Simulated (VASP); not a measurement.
# Si12HO24 (a cell with a defect) in VASP: single point with PBEsol

Aim: the single point of Si12HO24 (a cell with a defect) with PBEsol.

Program: VASP 6.6.1. These are calculated values, not measurements. Logs are shortened: lines on timing, memory, paths and dates and some standing lists are left out, and cuts for length are marked.

## 1. The cell of the first run

The cell holds a defect, 37 atoms: a = 7.318 Å, b = 7.318 Å, c = 9.842 Å, α = 70.35°, β = 70.35°, γ = 71.23°.

## 2. Single point, PBEsol

INCAR reads:

```
PREC = Accurate
ENCUT = 520
EDIFF = 1E-6
ISMEAR = 0
SIGMA = 0.05
LREAL = Auto
LASPH = T
NELM = 100
ALGO = Normal
ISIF = 2
LWAVE = F
LCHARG = F
GGA = PS
NBANDS = 120
NELECT = 192.0
```

KPOINTS reads:

```
Automatic mesh
0
Gamma
  2 2 1
```

POSCAR reads:

```
Si12HO24
1.0
   -2.4605000000      4.2617110000      5.4163000000
    4.9210000000      0.0000000000      5.4163000000
    4.9210000000      8.5234220000      0.0000000000
Si O H
12 24 1
Direct
    0.1505146439      0.6719473689      0.9156117210
    0.2925281980      0.8692325981      0.0760536508
    0.2558703824      0.2687203899      0.1375547728
    0.1809093985      0.6578271929      0.4109172849
    0.3123238314      0.8576887233      0.5774236090
    0.2631928874      0.2580873223      0.6299185910
    0.7008455419      0.1445851026      0.1685501251
    0.8337877898      0.3448662729      0.3309818996
    0.7507474716      0.7408286966      0.4053867381
    0.6922727816      0.1241122044      0.6580593418
    0.8407807807      0.3302409500      0.8231522853
    0.7318244792      0.7306847984      0.8905850921
    0.2753693990      0.4641376445      0.9984308184
    0.2117887832      0.0960377773      0.0917521640
    0.7535976967      0.3167890987      0.2046724199
    0.4689182418      0.1863815016      0.1799991800
    0.0733314472      0.3269635882      0.2755672035
    0.8376084193      0.1413022762      0.9872355242
    0.3045849399      0.4382424515      0.4824600977
    0.2138593270      0.0855958361      0.5893797531
    0.7504352488      0.2685014792      0.7237163484
    0.4511651463      0.1701654668      0.7026733550
    0.0710139086      0.3378441679      0.7574014574
    0.7851531868      0.1679601932      0.4799781153
    0.7905316209      0.9224743056      0.2552282047
    0.7185755263      0.5630593536      0.3590308887
    0.2303945397      0.8271829579      0.4553957385
    0.9435844135      0.6636494916      0.4730533025
    0.5542817119      0.8189058885      0.5277086517
    0.2486558445      0.7016414064      0.2305605252
    0.7814297669      0.8914293805      0.7315037513
    0.7035993132      0.5291405646      0.8718935971
    0.1586005682      0.8617869658      0.9708230115
    0.9154364263      0.6747410011      0.9656563423
    0.5278633130      0.8258403224     -0.0021744655
    0.2473274023      0.7058319501      0.7391030374
   -0.0312215802      0.0229111100      0.9817121987
```

Potentials or basis: VASP PAW PBE potentials, release 64 (Si, O, H).

Run with:

```
$ cat potpaw_PBE.64/Si/POTCAR potpaw_PBE.64/O/POTCAR potpaw_PBE.64/H/POTCAR > POTCAR
$ mpirun -np 1 vasp_std > vasp.out
```

OUTCAR:

```text
PREC = Accurate
   ENCUT = 520
   EDIFF = 1E-6
   ISMEAR = 0
   LREAL = Auto
   LASPH = T
   NELM = 100
   ISIF = 2
   GGA = PS
   NELECT = 192.0

 ion  position               nearest neighbor table
   1  0.151  0.672  0.916-  36 1.61  13 1.61  34 1.62  33 1.68  12 3.04   2 3.04   3 3.07   5 3.11

   2  0.293  0.869  0.076-  35 1.61  30 1.61  14 1.61  33 1.67   1 3.04   4 3.08   3 3.09  12 3.15

   3  0.256  0.269  0.138-  17 1.62  13 1.62  16 1.62  14 1.63   8 3.02   1 3.07   2 3.09
   4  0.181  0.658  0.411-  27 1.62  30 1.62  19 1.62  28 1.63   6 3.01   9 3.02   5 3.05   2 3.08
[... 14 lines left out ...]
  13  0.275  0.464  0.998-   1 1.61   3 1.62
  14  0.212  0.096  0.092-   2 1.61   3 1.63
  15  0.754  0.317  0.205-   7 1.60   8 1.63
  16  0.469  0.186  0.180-   7 1.60   3 1.62
  17  0.073  0.327  0.276-   3 1.62   8 1.63
  18  0.838  0.141  0.987-  37 1.07   7 1.73  11 1.74
  19  0.305  0.438  0.482-   6 1.62   4 1.62
  20  0.214  0.086  0.589-   6 1.62   5 1.62
  21  0.750  0.269  0.724-  11 1.59  10 1.63
  22  0.451  0.170  0.703-   6 1.61  10 1.62
  23  0.071  0.338  0.757-  11 1.60   6 1.63
  24  0.785  0.168  0.480-  10 1.61   8 1.62
[... 10 lines left out ...]
  35  0.528  0.826  0.998-   2 1.61  12 1.61
  36  0.247  0.706  0.739-   1 1.61   5 1.62
  37  0.969  0.023  0.982-  18 1.07

  LATTYP: Found a base centered monoclinic cell.
 ALAT       =    11.8979604831
 B/A-ratio  =     0.7163767295
 C/A-ratio  =     0.8272005940
 COS(beta)  =    -0.4136002970

  Lattice vectors:

 A1 = (   2.4605000000,  -4.2617110000,  -5.4163000000)
 A2 = (  -4.9210000000,   0.0000000000,  -5.4163000000)
 A3 = (   4.9210000000,   8.5234220000,   0.0000000000)

Analysis of symmetry for initial positions (statically):
=====================================================================
 Subroutine PRICEL returns:
 Original cell was already a primitive cell.

 Routine SETGRP: Setting up the symmetry group for a
 base centered monoclinic supercell.

 Subroutine GETGRP returns: Found  1 space group operations
 (whereof  1 operations were pure point group operations)
 out of a pool of  4 trial point group operations.

The static configuration has the point symmetry C_1 .

Analysis of symmetry for dynamics (positions and initial velocities):
=====================================================================
 Subroutine PRICEL returns:
 Original cell was already a primitive cell.

 Routine SETGRP: Setting up the symmetry group for a
 base centered monoclinic supercell.

 Subroutine GETGRP returns: Found  1 space group operations
 (whereof  1 operations were pure point group operations)
 out of a pool of  4 trial point group operations.

The dynamic configuration has the point symmetry C_1 .

 Subroutine INISYM returns: Found  1 space group operations
 (whereof  1 operations are pure point group operations),
 and found     1 'primitive' translations

----------------------------------------------------------------------------------------

                                     Primitive cell

  volume of cell :     454.3600

  direct lattice vectors                    reciprocal lattice vectors
    -2.460500000  4.261711000  5.416300000    -0.101605365  0.058661885  0.092313941
     4.921000000  0.000000000  5.416300000     0.101605365 -0.058661885  0.092313941
     4.921000000  8.523422000  0.000000000     0.050802682  0.087992827 -0.046156971

  length of vectors
     7.317960548  7.317960555  9.841999979     0.149287409  0.149287409  0.111598011

  position of ions in fractional coordinates (direct lattice)
     0.150514644  0.671947369  0.915611721
     0.292528198  0.869232598  0.076053651
[... 93 lines left out ...]

  Shift w.r.t. Gamma in fractional coordinates (k-lattice)
     0.000000000  0.000000000  0.000000000

 -----------------------------------------------------------------------------
|                                                                             |
|           W    W    AA    RRRRR   N    N  II  N    N   GGGG   !!!           |
|           W    W   A  A   R    R  NN   N  II  NN   N  G    G  !!!           |
|           W    W  A    A  R    R  N N  N  II  N N  N  G       !!!           |
|           W WW W  AAAAAA  RRRRR   N  N N  II  N  N N  G  GGG   !            |
|           WW  WW  A    A  R   R   N   NN  II  N   NN  G    G                |
|           W    W  A    A  R    R  N    N  II  N    N   GGGG   !!!           |
|                                                                             |
|     Your reciprocal lattice and k-lattice belong to different lattice       |
|     classes:                                                                |
|                                                                             |
|        The reciprocal lattice is base-centered monoclinic,                  |
|        whereas your k-lattice is face-centered orthorhombic.                |
|                                                                             |
|     Results are often still useful ...                                      |
|                                                                             |
 -----------------------------------------------------------------------------

 Subroutine IBZKPT returns following result:
 ===========================================

 Found      4 irreducible k-points:

 Following reciprocal coordinates:
            Coordinates               Weight
  0.000000  0.000000  0.000000      1.000000
  0.500000  0.000000  0.000000      1.000000
  0.000000  0.500000  0.000000      1.000000
  0.500000  0.500000  0.000000      1.000000
   k-points           NKPTS =      4   k-points in BZ     NKDIM =      4   number of bands    NBANDS=    120
   number of dos      NEDOS =    301   number of ions     NIONS =     37
   total plane-waves  NPLWV = 233280
   dimension x,y,z NGX =    54 NGY =   54 NGZ =   80
   dimension x,y,z NGXF=   108 NGYF=  108 NGZF=  160
   ions per type =              12  24   1
   NGX,Y,Z   is equivalent  to a cutoff of  12.27, 12.27, 13.51 a.u.
   NGXF,Y,Z  is equivalent  to a cutoff of  24.53, 24.53, 27.03 a.u.
 SYSTEM =  unknown system
   PREC   = accura    normal or accurate (medium, high low for compatibility)
   ISTART =      0    job   : 0-new  1-cont  2-samecut
   ICHARG =      2    charge: 1-file 2-atom 10-const
   ISPIN  =      1    spin polarized calculation?
   LNONCOLLINEAR =      F non collinear calculations
   LSORBIT =      F    spin-orbit coupling
   LASPH  =      T    aspherical Exc in radial PAW
   ENCUT  =  520.0 eV  38.22 Ry    6.18 a.u.  13.61 13.61 18.30*2*pi/ulx,y,z
   NELM   =    100;   NELMIN=  2; NELMDL= -5     # of ELM steps
   EDIFF  = 0.1E-05   stopping-criterion for ELM
   LREAL  =      T    real-space projection
   EDIFFG = 0.1E-04   stopping-criterion for IOM
   NSW    =      0    number of steps for IOM
   IBRION =     -1    ionic relax: 0-MD 1-quasi-New 2-CG
   NFREE  =      0    steps in history (QN), initial steepest desc. (CG)
   ISIF   =      2    stress and relaxation
   ISYM   =      2    0-nonsym 1-usesym 2-fastsym
   POTIM  = 0.5000    time-step for ionic-motion
   TEBEG  =    0.0;   TEEND  =   0.0 temperature during run
   PSTRESS=    0.0 pullay stress
   NELECT =     192.0000    total number of electrons
   NUPDOWN=      -1.0000    fix difference up-down
   EMIN   =  10.00;   EMAX   =-10.00  energy-range for DOS
   EFERMI =   0.00;   METHOD = LEGACY
   ISMEAR =     0;   SIGMA  =   0.05  broadening in eV -4-tet -1-fermi 0-gaus
   EFERMI_NEDOS =   21; number of points for ismear=-14 and -15
   IALGO  =     38    algorithm
   IMIX   =      4    mixing-type and parameters
     AMIX     =   0.40;   BMIX     =  1.00
     AMIX_MAG =   1.60;   BMIX_MAG =  1.00
  volume/ion in A,a.u.               =      12.28        82.87
  Fermi-wavevector in a.u.,A,eV,Ry     =   1.228500  2.321529 20.534085  1.509213
  Thomas-Fermi vector in A             =   2.363423
   LORBIT       =      0    0 simple, 1 ext, 2 COOP (PROOUT), +10 PAW based schemes
   GGA     = PS    functional components
   LHFCALC =     F    Hartree Fock is set to
   AEXX    =    0.0000 exact exchange contribution
   IVDW    =     0    specifies the selected vdW correction
   LEPSILON=     F    determine dielectric tensor
   LRPA    =     F    only Hartree local field effects (RPA)
 non-spin polarized calculation
 Gauss-broadening in eV      SIGMA  =   0.05
  energy-cutoff  :      520.00
  volume of cell :      454.36
 maximum number of plane-waves:     12292
   NGX = 27   NGY = 27   NGZ = 37

 number of electron     191.9999997 magnetization

 Free energy of the ion-electron system (eV)
  ---------------------------------------------------
  ext. energy  EPLUGINS =         0.00000000
  ---------------------------------------------------
  free energy    TOTEN  =      -302.75028723 eV

  energy without entropy =     -302.75028723  energy(sigma->0) =     -302.75028723

 E-fermi :   1.4288     XC(G=0):  -9.4210

 val. band max:        1.1473790446   @ k =   0.5000   0.0000   0.0000
 cond. band min:       6.6775462047   @ k =   0.0000   0.0000   0.0000
 fundamental gap:      5.5301671601
 Fermi energy:         1.4288044159

 k-point     1 :       0.0000    0.0000    0.0000
  band No.  band energies     occupation
      1     -18.9932      2.00000
      2     -18.0509      2.00000
      3     -17.7879      2.00000
      4     -17.7513      2.00000
      5     -17.5271      2.00000
      6     -17.2444      2.00000
[... 433 lines left out ...]
    107      10.2490      0.00000
    108      10.3457      0.00000
 [bands above 108 left out]

------------------------ aborting loop because EDIFF is reached ----------------------------------------

  FORCE on cell =-STRESS in cart. coord.  units (eV):
  Direction    XX          YY          ZZ          XY          YZ          ZX
  --------------------------------------------------------------------------------------
  -------------------------------------------------------------------------------------
  Total       -5.2036522     -3.8721980     -4.6538027      0.6749847      0.0979797      0.3003200
  in kB      -18.3492696    -13.6542572    -16.4103744      2.3801505      0.3454988      1.0589971
  external PRESSURE =     -16.1379671 kB  Pullay stress =       0.0000000 kB

 VOLUME and BASIS-vectors are now :
 -----------------------------------------------------------------------------
  energy-cutoff  :      520.00
  volume of cell :      454.36
      direct lattice vectors                 reciprocal lattice vectors
    -2.460500000  4.261711000  5.416300000    -0.101605365  0.058661885  0.092313941
     4.921000000  0.000000000  5.416300000     0.101605365 -0.058661885  0.092313941
     4.921000000  8.523422000  0.000000000     0.050802682  0.087992827 -0.046156971

 POSITION                                       TOTAL-FORCE (eV/Angst)
 -----------------------------------------------------------------------------------
      7.44204      8.44559      4.45470        -0.024679      0.009235      0.022582
      3.93199      1.89491      6.29244        -0.000576     -0.048794      0.008397
      1.36971      2.26288      2.84134        -0.025970      0.033933      0.016102
      4.81416      4.27340      4.54285        -0.016026      0.011315      0.012674
      6.29372      6.25266      6.33714        -0.011620      0.012329     -0.021377
      3.72229      6.49071      2.82341         0.040190      0.031752      0.032073
[... 29 lines left out ...]
      6.50198      7.35373      5.16260        -0.007183     -0.022213      0.005272
      2.56007     12.49620      5.37129        -0.066324      0.042817      0.014687
 -----------------------------------------------------------------------------------
    total drift:                                0.008558      0.003236     -0.000710

  FREE ENERGIE OF THE ION-ELECTRON SYSTEM (eV)
  ---------------------------------------------------
  free  energy   TOTEN  =      -302.7502872251 eV

  energy  without entropy=     -302.7502872251  energy(sigma->0) =     -302.75028723
```

It took 3.9 min on 1 thread of Intel Xeon 6975P-C (Granite Rapids), shared host; peak memory 0.56 GiB.

Results:

- Free energy: -302.7503 eV
- Largest force: 0.080 eV/Å

Forces on the atoms (eV/Å):
```
Si  -0.025  0.009  0.023
Si  -0.001 -0.049  0.008
Si  -0.026  0.034  0.016
Si  -0.016  0.011  0.013
Si  -0.012  0.012 -0.021
Si   0.040  0.032  0.032
Si  -0.005 -0.077  0.012
Si  -0.006 -0.033 -0.004
Si   0.009  0.013 -0.004
Si   0.008  0.004  0.013
Si   0.028  0.011 -0.045
Si   0.026  0.021 -0.028
O   -0.016  0.018  0.001
O    0.022  0.000 -0.005
O    0.022  0.003  0.044
O    0.002 -0.012 -0.011
O    0.034  0.018  0.010
O    0.042 -0.016  0.016
O   -0.013 -0.010  0.012
O    0.011 -0.018 -0.022
O   -0.030 -0.023 -0.040
O   -0.012  0.019 -0.008
O   -0.023  0.023  0.037
O   -0.009 -0.010 -0.006
O   -0.041  0.044 -0.029
O    0.012 -0.012 -0.006
O   -0.004 -0.019  0.013
O   -0.002  0.017 -0.009
O    0.029 -0.007  0.008
O   -0.010 -0.004 -0.019
O   -0.020  0.016  0.011
O    0.024 -0.003 -0.010
O    0.046 -0.039 -0.014
O    0.001  0.008 -0.014
O   -0.012 -0.002  0.007
O   -0.007 -0.022  0.005
H   -0.066  0.043  0.015
```

Caveat: the k points lie up to 0.70 Å⁻¹ apart; the cell carries a net charge on a neutralising background, which shifts energy and pressure; the cell is charged against a uniform background, so pressure and absolute levels hang on convention; the PAW data sets were made with another functional, which shifts forces and pressure a little.
